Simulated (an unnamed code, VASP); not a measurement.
**Two plane-wave programs on Si**

```
CELL_PARAMETERS angstrom
0.00000 2.56199 3.07337
2.56199 0.00000 3.07337
2.56199 2.56199 0.00000
ATOMIC_POSITIONS crystal
Si 0.50000 0.50000 0.50000
Si 0.75000 0.75000 0.75000
```

Alike in both runs: task single point; functional LDA; k mesh 12 × 12 × 12; occupations gaussian, width 0.05 eV; no spin polarisation.

|  | VASP | unnamed code |
| --- | --- | --- |
| version | VASP 6.6.1 | unnamed code |
| potentials or method | VASP PAW LDA potentials, release 64 (Si) | scalar-relativistic, plane waves, PAW |
| plane-wave cutoff (eV) | 520 | 420 |
| valence electrons in the cell | 8 | 8 |

|  | VASP | unnamed code | unnamed code less VASP |
| --- | --- | --- | --- |
| gap on the k mesh at the Fermi level (eV) | none | none | - |
| pressure (GPa) | -3.1 | -3.1 | -0.04 |
| largest component of the traceless stress (GPa) | 14.32 | 14.32 | -0.002 |

A gap of «none» marks a metal or a gap that the smearing closes. The unnamed code warned: «pseudo_functional_mismatch».

Time and hardware:

|  | VASP | unnamed code |
| --- | --- | --- |
| wall time | not given | 1.2 s |
| run on | 1 core | 1 thread |
| processor | Intel Xeon 6975P-C (Granite Rapids) | AMD EPYC 9R45 (Zen 5) |
| launch command | `mpirun -np 1 vasp_std > vasp.out` | `dft run input.yaml --threads 1 --pin off --max-ram 2048MiB --backend cpu --events-out ev --progress --plain --runs-dir out` |

Each run was timed once on a shared host, so it is rough. A time includes anything else that the run computed. The unnamed code was a development build. These times show the scale of the cost.
